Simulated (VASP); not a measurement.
# LiTi8O16 (a cell with a defect) (interstitial Li+ along c in rutile) in VASP: single point with HSE06

Aim: the single point of LiTi8O16 (a cell with a defect) (interstitial Li+ along c in rutile) with HSE06.

Program: VASP 6.6.1. These are calculated values, not measurements. Logs are shortened: lines on timing, memory, paths and dates and some standing lists are left out, and cuts for length are marked.

**1. The cell of the first run**

The cell holds a defect, 25 atoms: a = 6.567 Å, b = 6.567 Å, c = 5.928 Å, α = 90.00°, β = 90.00°, γ = 90.00°.

**2. Single point, HSE06**

POSCAR reads:

```
LiTi8O16
1.0
    4.6432645000      4.6432645000      0.0000000000
   -4.6432645000      4.6432645000      0.0000000000
    0.0000000000      0.0000000000      5.9277719800
Ti O Li
8 16 1
Direct
    0.0024848870     -0.0155994140     -0.0097804510
    0.4970599790      0.5142980280     -0.0092508940
    0.0197003870      0.5026678090      0.2528314010
    0.4799238180     -0.0066147560      0.2565135620
   -0.0148398690      0.0184688320      0.4823894400
    0.5132506960      0.4798466860      0.4838756710
   -0.0267653450      0.4811051720      0.7576635810
    0.5258252010      0.0158007980      0.7627953010
    0.3074838030     -0.0055511050     -0.0086960540
    0.8032888790      0.4986643950      0.0060663210
    0.0017528190      0.8086447030      0.2521189860
    0.4915170630      0.3030436660      0.2440266700
    0.1943916420      0.5101146760     -0.0083097920
    0.6977044920      0.0012838270      0.0078773500
    0.0075434180      0.2001698270      0.2456677930
    0.4999124590      0.6938558140      0.2534987660
    0.3019924980     -0.0049554160      0.5046800260
    0.8068143430      0.4944418910      0.4932668730
   -0.0096329890      0.8048935180      0.7471751790
    0.5053722410      0.3075734600      0.7508041130
    0.1968842720      0.5045665130      0.5050661020
    0.6931427550      0.0102534300      0.4945411230
   -0.0027026610      0.1942316640      0.7522460470
    0.5088025340      0.6983190300      0.7476640440
    0.2494084050      0.7497577680      0.6529053680
```

INCAR.step1 reads:

```
SYSTEM = LiTi8O16
PREC = Accurate
ENCUT = 520
EDIFF = 1E-5
ISMEAR = -1
SIGMA = 0.01
LREAL = Auto
LASPH = .TRUE.
NELM = 60
ALGO = Normal
ISIF = 2
LWAVE = .TRUE.
LCHARG = .FALSE.
NBANDS = 116
GGA = PE
NELECT = 194.0
LUSENCCL = .FALSE.
```

INCAR.step2 reads:

```
SYSTEM = LiTi8O16
PREC = Accurate
ENCUT = 520
EDIFF = 1E-7
ISMEAR = -1
SIGMA = 0.01
LREAL = Auto
LASPH = .TRUE.
NELM = 60
ALGO = Normal
ISIF = 2
LWAVE = .FALSE.
LCHARG = .FALSE.
GGA = PE
LHFCALC = .TRUE.
HFSCREEN = 0.2079
PRECFOCK = Fast
NBANDS = 116
ISTART = 1
NELECT = 194.0
LUSENCCL = .FALSE.
```

KPOINTS reads:

```
Automatic mesh
0
G
  1 1 1
  0 0 0
```

Potentials or basis: VASP PAW PBE potentials, release 64 (Ti_sv, O, Li_sv).

Launch:

```console
$ cat potpaw_PBE.64/Ti_sv/POTCAR potpaw_PBE.64/O/POTCAR potpaw_PBE.64/Li_sv/POTCAR > POTCAR
$ cp INCAR.step1 INCAR
$ mpirun -np 1 vasp_gam > vasp.out
$ cp INCAR.step2 INCAR
$ mpirun -np 1 vasp_gam > vasp.out
```

OUTCAR:

```text
SYSTEM = LiTi8O16
   PREC = Accurate
   ENCUT = 520
   EDIFF = 1E-7
   ISMEAR = -1
   LREAL = Auto
   LASPH = .TRUE.
   NELM = 60
   ISIF = 2
   GGA = PE
   LHFCALC = .TRUE.
   HFSCREEN = 0.2079
   PRECFOCK = Fast
   ISTART = 1
   NELECT = 194.0

 ion  position               nearest neighbor table
   1  0.002  0.984  0.990-  19 1.86  11 1.93  23 1.97   9 2.00  14 2.01  15 2.07
   2  0.497  0.514  0.991-  24 1.88  16 1.95  20 1.97  13 1.99  10 2.02  12 2.04
   3  0.020  0.503  0.253-  21 1.89  13 1.93  15 1.99  18 2.00  11 2.01  10 2.04
   4  0.480  0.993  0.257-  17 1.88   9 1.94  16 1.97  22 1.99  12 2.04  14 2.05
   5  0.985  0.018  0.482-  15 1.85  22 1.92  11 1.94  23 1.97  17 2.09  19 2.11  25 2.67
   6  0.513  0.480  0.484-  12 1.84  18 1.93  20 1.95  16 1.96  21 2.09  24 2.12  25 2.67
   7  0.973  0.481  0.758-  10 1.85  23 1.89  18 1.91  13 2.02  21 2.10  19 2.13  25 2.61
   8  0.526  0.016  0.763-  14 1.84  20 1.92  22 1.93   9 1.98  24 2.09  17 2.13  25 2.60
   9  0.307  0.994  0.991-   4 1.94   8 1.98   1 2.00
  10  0.803  0.499  0.006-   7 1.85   2 2.02   3 2.04
  11  0.002  0.809  0.252-   1 1.93   5 1.94   3 2.01
  12  0.492  0.303  0.244-   6 1.84   4 2.04   2 2.04
  13  0.194  0.510  0.992-   3 1.93   2 1.99   7 2.02
  14  0.698  0.001  0.008-   8 1.84   1 2.01   4 2.05
  15  0.008  0.200  0.246-   5 1.85   3 1.99   1 2.07
  16  0.500  0.694  0.253-   2 1.95   6 1.96   4 1.97
  17  0.302  0.995  0.505-  25 1.87   4 1.88   5 2.09   8 2.13
  18  0.807  0.494  0.493-   7 1.91   6 1.93   3 2.00
  19  0.990  0.805  0.747-  25 1.83   1 1.86   5 2.11   7 2.13
  20  0.505  0.308  0.751-   8 1.92   6 1.95   2 1.97
  21  0.197  0.505  0.505-  25 1.87   3 1.89   6 2.09   7 2.10
  22  0.693  0.010  0.495-   5 1.92   8 1.93   4 1.99
  23  0.997  0.194  0.752-   7 1.89   1 1.97   5 1.97
  24  0.509  0.698  0.748-  25 1.83   2 1.88   8 2.09   6 2.12
  25  0.249  0.750  0.653-  24 1.83  19 1.83  21 1.87  17 1.87   8 2.60   7 2.61   5 2.67   6 2.67

  LATTYP: Found a simple tetragonal cell.
 ALAT       =     6.5665676296
 C/A-ratio  =     0.9027200075

  Lattice vectors:

 A1 = (   4.6432645000,   4.6432645000,   0.0000000000)
 A2 = (  -4.6432645000,   4.6432645000,   0.0000000000)
 A3 = (   0.0000000000,   0.0000000000,   5.9277719800)

Analysis of symmetry for initial positions (statically):
=====================================================================
 Subroutine PRICEL returns:
 Original cell was already a primitive cell.

 Routine SETGRP: Setting up the symmetry group for a
 simple tetragonal supercell.

 Subroutine GETGRP returns: Found  1 space group operations
 (whereof  1 operations were pure point group operations)
 out of a pool of 16 trial point group operations.

The static configuration has the point symmetry C_1 .

Analysis of symmetry for dynamics (positions and initial velocities):
=====================================================================
 Subroutine PRICEL returns:
 Original cell was already a primitive cell.

 Routine SETGRP: Setting up the symmetry group for a
 simple tetragonal supercell.

 Subroutine GETGRP returns: Found  1 space group operations
 (whereof  1 operations were pure point group operations)
 out of a pool of 16 trial point group operations.

The dynamic configuration has the point symmetry C_1 .

 Subroutine INISYM returns: Found  1 space group operations
 (whereof  1 operations are pure point group operations),
 and found     1 'primitive' translations

----------------------------------------------------------------------------------------

                                     Primitive cell

  volume of cell :     255.6044

  direct lattice vectors                    reciprocal lattice vectors
     4.643264500  4.643264500  0.000000000     0.107682860  0.107682860 -0.000000000
    -4.643264500  4.643264500  0.000000000    -0.107682860  0.107682860  0.000000000
     0.000000000  0.000000000  5.927771980     0.000000000 -0.000000000  0.168697447

  length of vectors
     6.566567630  6.566567630  5.927771980     0.152286561  0.152286561  0.168697447

  position of ions in fractional coordinates (direct lattice)
     0.002484887  0.984400586  0.990219549
     0.497059979  0.514298028  0.990749106
     0.019700387  0.502667809  0.252831401
     0.479923818  0.993385244  0.256513562
     0.985160131  0.018468832  0.482389440
     0.513250696  0.479846686  0.483875671
[... 17 lines left out ...]
     0.508802534  0.698319030  0.747664044
     0.249408405  0.749757768  0.652905368

  ion indices of the primitive-cell ions
   primitive index   ion index
                 1           1
                 2           2
                 3           3
                 4           4
                 5           5
                 6           6
[... 17 lines left out ...]
                24          24
                25          25

----------------------------------------------------------------------------------------

 KPOINTS: Automatic mesh

Automatic generation of k-mesh.
 Grid dimensions read from file:
 generate k-points for:    1    1    1

 Generating k-lattice:

  Cartesian coordinates                     Fractional coordinates (reciprocal lattice)
     0.107682860  0.107682860 -0.000000000     1.000000000  0.000000000  0.000000000
    -0.107682860  0.107682860  0.000000000     0.000000000  1.000000000  0.000000000
     0.000000000 -0.000000000  0.168697447     0.000000000  0.000000000  1.000000000

  Length of vectors
     0.152286561  0.152286561  0.168697447

  Shift w.r.t. Gamma in fractional coordinates (k-lattice)
     0.000000000  0.000000000  0.000000000

 Subroutine IBZKPT returns following result:
 ===========================================

 Found      1 irreducible k-points:

 Following reciprocal coordinates:
            Coordinates               Weight
  0.000000  0.000000  0.000000      1.000000
   k-points           NKPTS =      1   k-points in BZ     NKDIM =      1   number of bands    NBANDS=    116
   number of dos      NEDOS =    301   number of ions     NIONS =     25
   total plane-waves  NPLWV = 120000
   dimension x,y,z NGX =    50 NGY =   50 NGZ =   48
   dimension x,y,z NGXF=   100 NGYF=  100 NGZF=   96
   ions per type =               8  16   1
   NGX,Y,Z   is equivalent  to a cutoff of  12.66, 12.66, 13.46 a.u.
   NGXF,Y,Z  is equivalent  to a cutoff of  25.32, 25.32, 26.92 a.u.
 SYSTEM =  LiTi8O16
   PREC   = accura    normal or accurate (medium, high low for compatibility)
   ISTART =      1    job   : 0-new  1-cont  2-samecut
   ICHARG =      0    charge: 1-file 2-atom 10-const
   ISPIN  =      1    spin polarized calculation?
   LNONCOLLINEAR =      F non collinear calculations
   LSORBIT =      F    spin-orbit coupling
   LASPH  =      T    aspherical Exc in radial PAW
   ENCUT  =  520.0 eV  38.22 Ry    6.18 a.u.  12.21 12.21 11.02*2*pi/ulx,y,z
   NELM   =     60;   NELMIN=  2; NELMDL=  0     # of ELM steps
   EDIFF  = 0.1E-06   stopping-criterion for ELM
   LREAL  =      T    real-space projection
   EDIFFG = 0.1E-05   stopping-criterion for IOM
   NSW    =      0    number of steps for IOM
   IBRION =     -1    ionic relax: 0-MD 1-quasi-New 2-CG
   NFREE  =      0    steps in history (QN), initial steepest desc. (CG)
   ISIF   =      2    stress and relaxation
   ISYM   =      3    0-nonsym 1-usesym 2-fastsym
   POTIM  = 0.5000    time-step for ionic-motion
   TEBEG  =    0.0;   TEEND  =   0.0 temperature during run
   PSTRESS=    0.0 pullay stress
   NELECT =     194.0000    total number of electrons
   NUPDOWN=      -1.0000    fix difference up-down
   EMIN   =  10.00;   EMAX   =-10.00  energy-range for DOS
   EFERMI =   0.00;   METHOD = LEGACY
   ISMEAR =    -1;   SIGMA  =   0.01  broadening in eV -4-tet -1-fermi 0-gaus
   EFERMI_NEDOS =   21; number of points for ismear=-14 and -15
   IALGO  =     38    algorithm
   IMIX   =      1    mixing-type and parameters
     AMIX     =   0.40;   BMIX     =  1.00
     AMIX_MAG =   1.60;   BMIX_MAG =  1.00
  volume/ion in A,a.u.               =      10.22        69.00
  Fermi-wavevector in a.u.,A,eV,Ry     =   1.493319  2.821964 30.341020  2.230002
  Thomas-Fermi vector in A             =   2.605735
   LORBIT       =      0    0 simple, 1 ext, 2 COOP (PROOUT), +10 PAW based schemes
   GGA     = PE    functional components
   LHFCALC =     T    Hartree Fock is set to
   PRECFOCK=fast      Normal, Fast or Accurate (Low or Medium for compatibility)
   ENCUT4O =  -1.0   cutoff for four orbital integrals eV
   NKREDX  =     1    reduce k-point grid by
   NKREDY  =     1    reduce k-point grid by
   NKREDZ  =     1    reduce k-point grid by
   AEXX    =    0.2500 exact exchange contribution
   HFSCREEN=    0.2079 screening length (either q_TF or 0.3 A-1)
   HFSCREENC=   0.2079 screening length for correlation (either q_TF or 0.3 A-1)
   ENCUTFOCK=  -1.0 apply spherical cutoff to Coloumb kernel
   IVDW    =     0    specifies the selected vdW correction
   LEPSILON=     F    determine dielectric tensor
   LRPA    =     F    only Hartree local field effects (RPA)
 non-spin polarized calculation
  energy-cutoff  :      520.00
  volume of cell :      255.60
 maximum number of plane-waves:      3432
 NGX is ok and might be reduce to    50
  NGX = 28; NGY = 28; NGZ = 24

 number of electron     194.0000010 magnetization

 Free energy of the ion-electron system (eV)
  ---------------------------------------------------
  ext. energy  EPLUGINS =         0.00000000
  ---------------------------------------------------
  free energy    TOTEN  =      -273.32686081 eV

  energy without entropy =     -273.32686081  energy(sigma->0) =     -273.32686081

 E-fermi :   4.1485     XC(G=0):  -9.3063

 val. band max:        3.8361232653   @ k =   0.0000   0.0000   0.0000
 cond. band min:       7.3866973116   @ k =   0.0000   0.0000   0.0000
 fundamental gap:      3.5505740463
 Fermi energy:         4.1484955261

 k-point     1 :       0.0000    0.0000    0.0000
  band No.  band energies     occupation
      1     -57.4946      2.00000
      2     -57.4749      2.00000
      3     -57.4647      2.00000
      4     -57.4531      2.00000
      5     -57.3860      2.00000
      6     -57.3650      2.00000
[... 101 lines left out ...]
    108       8.2056      0.00000
    109       8.2444      0.00000
 [bands above 109 left out]

------------------------ aborting loop because EDIFF is reached ----------------------------------------

  FORCE on cell =-STRESS in cart. coord.  units (eV):
  Direction    XX          YY          ZZ          XY          YZ          ZX
  --------------------------------------------------------------------------------------
  -------------------------------------------------------------------------------------
  Total       -8.7334422    -10.2739470    -20.7089734     -0.3769919      0.0496678     -0.0870326
  in kB      -54.7428871    -64.3990664   -129.8078091     -2.3630575      0.3113274     -0.5455371
  external PRESSURE =     -82.9832542 kB  Pullay stress =       0.0000000 kB

 VOLUME and BASIS-vectors are now :
 -----------------------------------------------------------------------------
  energy-cutoff  :      520.00
  volume of cell :      255.60
      direct lattice vectors                 reciprocal lattice vectors
     4.643264500  4.643264500  0.000000000     0.107682860  0.107682860 -0.000000000
    -4.643264500  4.643264500  0.000000000    -0.107682860  0.107682860  0.000000000
     0.000000000  0.000000000  5.927771980     0.000000000 -0.000000000  0.168697447

 POSITION                                       TOTAL-FORCE (eV/Angst)
 -----------------------------------------------------------------------------------
     -4.55929      4.58237      5.86980         0.612260     -0.725042     -0.268396
     -0.08004      4.69600      5.87293        -0.591807      0.661022     -0.210298
     -2.24255      2.42549      1.49873         0.868573      0.623150     -0.268140
     -2.38414      6.84096      1.52055        -0.703858     -0.789245      0.045129
      4.48860      4.66011      2.85949        -0.687283      0.261730     -0.704233
      0.15510      4.61121      2.86830         0.687262     -0.424789     -0.664203
[... 17 lines left out ...]
     -0.87998      5.60498      4.43198        -0.049829     -0.211107      0.191969
     -2.32325      4.63939      3.87027         0.007704     -0.004434      0.003959
 -----------------------------------------------------------------------------------
    total drift:                               -0.004622      0.005347     -0.010192

  FREE ENERGIE OF THE ION-ELECTRON SYSTEM (eV)
  ---------------------------------------------------
  free  energy   TOTEN  =      -273.3268608060 eV

  energy  without entropy=     -273.3268608060  energy(sigma->0) =     -273.32686081
```

It took 4.3 min on 1 × NVIDIA H100 80GB with 1 thread of Intel Xeon Platinum 8481C at 2.70GHz (Sapphire Rapids), shared host; peak memory 1.2 GiB.

What came out:

- Free energy: -273.3269 eV
- Largest force: 1.102 eV/Å

Forces on the atoms (eV/Å):
```
Ti   0.612 -0.725 -0.268
Ti  -0.592  0.661 -0.210
Ti   0.869  0.623 -0.268
Ti  -0.704 -0.789  0.045
Ti  -0.687  0.262 -0.704
Ti   0.687 -0.425 -0.664
Ti  -0.315 -0.998  0.150
Ti   0.504  0.884  0.317
O   -0.055 -0.111 -0.151
O   -0.011 -0.049 -0.081
O   -0.057 -0.044  0.343
O    0.053  0.057  0.379
O    0.030  0.036 -0.084
O   -0.036  0.136 -0.265
O   -0.103  0.052  0.402
O   -0.077  0.128  0.191
O    0.215 -0.021 -0.037
O   -0.121 -0.094  0.128
O   -0.014  0.329  0.275
O    0.040 -0.223  0.112
O   -0.215  0.126  0.060
O    0.196  0.122  0.002
O   -0.178  0.279  0.135
O   -0.050 -0.211  0.192
Li   0.008 -0.004  0.004
```

Caveat: the k points lie up to 1.06 Å⁻¹ apart; the cell carries a net charge on a neutralising background, which shifts energy and pressure; the cell is charged against a uniform background, so pressure and absolute levels hang on convention; the cutoff is under 1.25 times the usual one of these potentials, so pressure, stress and relaxed cells hold a basis-set (Pulay) error; the PAW data sets were made with another functional, which shifts forces and pressure a little.
